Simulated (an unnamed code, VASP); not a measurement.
# Cross-check of Si between VASP and the unnamed code, part 2 of 2

Wanted: the spread between two codes on one cell, functional and k mesh. The start cell is built, not measured: As first built, before any earlier steps moved the atoms: it takes the SiGe structure with some of its atoms replaced by other elements, volume scaled by an estimate. The cell comes out of the VASP series on this material, whose earlier steps may have relaxed, scaled or displaced it; both programs get it as it stands.

VASP 6.6.1 and the unnamed code.

So far. Step 3 (VASP: band structure, r2SCAN): The run ends at a pressure of 0.01 GPa.

### Step 4. Comparison

Known differences besides the PAW data sets themselves: VASP keeps PBE cores, the unnamed code makes them for the functional; the cutoff is 500 eV in the unnamed code and 400 eV in VASP. Total energies have different zeros and are not compared.

The two programs side by side:

```csv
quantity,unnamed code,VASP,difference
pressure (GPa),0.25,0.01,+0.24
gap over the path points (eV),0.770,0.785,-0.015
```

Levels at points of the path, from each program's valence-band top (eV; 4 filled, then empty):

| k (reciprocal lattice) | unnamed code | VASP |
| --- | --- | --- |
| 0.000 0.000 0.000 | -12.50 0.00 0.00 0.00 2.74 2.74 | -12.49 0.00 0.00 0.00 2.76 2.76 |
| 0.167 0.000 0.167 | -11.99 -2.07 -1.25 -1.25 1.90 4.63 | -11.98 -2.07 -1.25 -1.25 1.91 4.64 |
| 0.333 0.000 0.333 | -10.50 -5.20 -2.54 -2.54 0.92 2.25 | -10.49 -5.19 -2.54 -2.54 0.93 2.26 |
| 0.433 0.000 0.433 | -9.18 -7.02 -2.93 -2.93 0.77 1.27 | -9.17 -7.01 -2.92 -2.92 0.79 1.29 |
| 0.500 0.000 0.500 | -8.15 -8.15 -3.00 -3.00 0.91 0.91 | -8.14 -8.14 -3.00 -3.00 0.93 0.93 |
| 0.500 0.083 0.583 | -8.11 -8.11 -3.31 -3.31 1.54 1.54 | -8.10 -8.10 -3.30 -3.30 1.56 1.56 |
| 0.500 0.183 0.683 | -8.01 -8.01 -3.87 -3.87 3.37 3.37 | -8.00 -8.00 -3.87 -3.87 3.38 3.38 |
| 0.500 0.250 0.750 | -7.98 -7.98 -4.01 -4.01 4.59 4.59 | -7.97 -7.97 -4.00 -4.00 4.60 4.60 |
| 0.450 0.300 0.750 | -8.37 -7.65 -4.30 -3.42 2.98 4.58 | -8.36 -7.64 -4.30 -3.42 3.00 4.59 |
| 0.408 0.342 0.750 | -8.54 -7.55 -4.44 -2.79 1.79 4.48 | -8.54 -7.54 -4.43 -2.79 1.81 4.50 |

Among the levels compared (up to four filled and three empty ones at each point), filled levels agree within 10 meV and empty ones within 17 meV.

### Step 5. VASP: single point, r2SCAN

A single point gives forces, pressure and levels at one fixed geometry, so differences don't come from the geometry; what else differs is listed under the comparison.

The input, INCAR:

```
SYSTEM = Si
PREC = Accurate
ENCUT = 400
EDIFF = 1E-06
NELM = 100
ISMEAR = -5
SIGMA = 0.05
LREAL = .FALSE.
ALGO = Normal
METAGGA = R2SCAN
LASPH = .TRUE.
LORBIT = 11
LWAVE = .FALSE.
LCHARG = .FALSE.
NEDOS = 2001
```

The input, POSCAR:

```
Si
1.0
    0.0000000000      2.7200099955      2.7200099955
    2.7200099955      0.0000000000      2.7200099955
    2.7200099955      2.7200099955      0.0000000000
Si
2
Direct
    0.5000000000      0.5000000000      0.5000000000
    0.7500000000      0.7500000000      0.7500000000
```

The input, KPOINTS:

```
Automatic mesh
0
Gamma
11 11 11
0 0 0
```

Potentials, in the order of the species: Si (PBE family, release 64).

Run with:

```bash
> mpirun -np 1 vasp_std
```

Numbers of over 12 decimals in the logs are rounded to 6 here.

The log of the run:

```text
[banner, memory and clock lines left out]
running    1 mpi-ranks, on    1 nodes
[...]
[... a notice as in an earlier step ...]

 LDA part: xc-table for (None), standard interpolation
 POSCAR, INCAR and KPOINTS ok, starting setup
[...]
entering main loop
       N       E                     dE             d eps       ncg     rms          rms(c)
DAV:   1    -0.169210564266E+01   -0.16921E+01   -0.31315E+03   896   0.688E+02
DAV:   2    -0.184903341197E+02   -0.16798E+02   -0.16443E+02  1400   0.789E+01
DAV:   3    -0.187169119584E+02   -0.22658E+00   -0.22658E+00  1056   0.114E+01
DAV:   4    -0.187180732781E+02   -0.11613E-02   -0.11613E-02  1520   0.919E-01
[...]
DAV:  10    -0.175509702146E+02   -0.17611E-04   -0.59154E-06  1232   0.244E-02    0.638E-03
DAV:  11    -0.175509748816E+02   -0.46670E-05   -0.10247E-06  1048   0.897E-03    0.256E-03
DAV:  12    -0.175509748619E+02    0.19685E-07   -0.47833E-08   640   0.172E-03
   1 F= -.17550975E+02 E0= -.17550975E+02  d E =0.000000E+00
```

Parts of OUTCAR (step 5):

```text
  Total       -0.0040233     -0.0040233     -0.0040233      0.0000000     -0.0000000      0.0000000
  in kB       -0.1601593     -0.1601593     -0.1601593      0.0000000     -0.0000000      0.0000000
  external PRESSURE =      -0.1601593 kB  Pullay stress =       0.0000000 kB

 POSITION                                       TOTAL-FORCE (eV/Angst)
 -----------------------------------------------------------------------------------
      2.72001      2.72001      2.72001         0.000000      0.000000      0.000000
      4.08001      4.08001      4.08001        -0.000000     -0.000000     -0.000000
 -----------------------------------------------------------------------------------
    total drift:                                0.000000      0.000000     -0.000000

  FREE ENERGIE OF THE ION-ELECTRON SYSTEM (eV)
  ---------------------------------------------------
  free  energy   TOTEN  =       -17.5509748619 eV

  energy  without entropy=      -17.5509748619  energy(sigma->0) =      -17.55097486

[... 1 part as in an earlier step ...]

[... 2 further parts left out ...]
[key lines of the parts left out:]
E-fermi :   5.6904
```

The gap is read on the k-mesh alone, so it is an upper bound where the band edges lie off the mesh.

### Step 6. The unnamed code: single point, r2SCAN

The same cell, functional, mesh and smearing now go to the unnamed code, which takes its cutoff from its data sets.

The cell comes out of the VASP series on this material, whose earlier steps may have relaxed, scaled or displaced it; both programs get it as it stands.

The input, input.yaml:

```yaml
crystal:
  lattice:
    - [0.0, 2.7200099955, 2.7200099955]
    - [2.7200099955, 0.0, 2.7200099955]
    - [2.7200099955, 2.7200099955, 0.0]
  atoms:
    - { symbol: Si, position: [0.5, 0.5, 0.5] }
    - { symbol: Si, position: [0.75, 0.75, 0.75] }
hamiltonian:
  xc: r2scan
  pseudopotentials: { kind: paw }
kpoints:
  mp_grid: { grid: [11, 11, 11] }
scf:
  occupations: { method: tetrahedron }
output:
  forces: true
  stress: true
  write_density: true
  write_potential: true
  elf: true
  volumetric_format: npy
```

Run with:

```bash
> dft run input.yaml --threads 2 --pin off --max-ram 4608MiB --backend cpu --events-out ev --progress --plain --runs-dir out
```

The log of the run:

```text
Warning: output.forces, output.stress, relax.cell or npt_langevin: where a Kohn–Sham band that disperses or a degenerate level is filled in part under the method tetrahedron, the forces or the stress that this run publishes need not agree with its energy (scf.occupations.method in the input reference, under Limitations); prefer a smearing scheme for the forces or the stress
[...]
Free energy (F): -1278.133077 eV
[...]
Internal energy: -1278.133077 eV  (E = F + TS)
E sigma→0 (E₀):  -1278.133077 eV
Fermi energy:    6.100455 eV
[...]
--- Stress (GPa, compression-positive) ---
        0.225681       0.000000      -0.000000
        0.000000       0.225681      -0.000000
       -0.000000      -0.000000       0.225681
  P = ⅓ Tr σ = 0.2257 GPa (2.257 kbar)
--- Band table (eV; the first three rows and the last of 56) ---
[...]
[key lines of the parts left out:]
SCF converged after 5 iterations
```

Run time: 1.8 s. Hardware: 2 threads of Arm Neoverse V2, shared host; peak memory 0.4 GiB; 3 s of CPU time.

The run ends at a pressure of 0.23 GPa.

### Step 7. Differences

The two programs side by side:

```
              quantity  unnamed  VASP  difference
        pressure (GPa)    0.23  -0.02       +0.24
gap on the k mesh (eV)   0.795  0.810      -0.015
```

### Step 8. Outcome

| Item | Value |
| --- | --- |
| difference in gap over the path points (band structure, r2SCAN) | -0.015 eV |
| difference in gap on the k mesh (single point, r2SCAN) | -0.015 eV |

The difference in gap over the path points is -0.015 eV (band structure, r2SCAN), within the 0.08 eV picked in this series as the mark of a large difference. How closely two codes agree says nothing of how well the functional describes the real material.

[Lines on the potential files, build, host, timing and source positions are cut from VASP's logs without a mark.]

[Logs are printed without paths, hosts, clocks, repeated set-up lines and the standing remarks that a program may print on its own settings, such as how far it seeks lower states.]

[Hosts, paths, dates, database ids (printed as entryN), source tags and the programs' standing remarks are cut or masked in the printed files.]
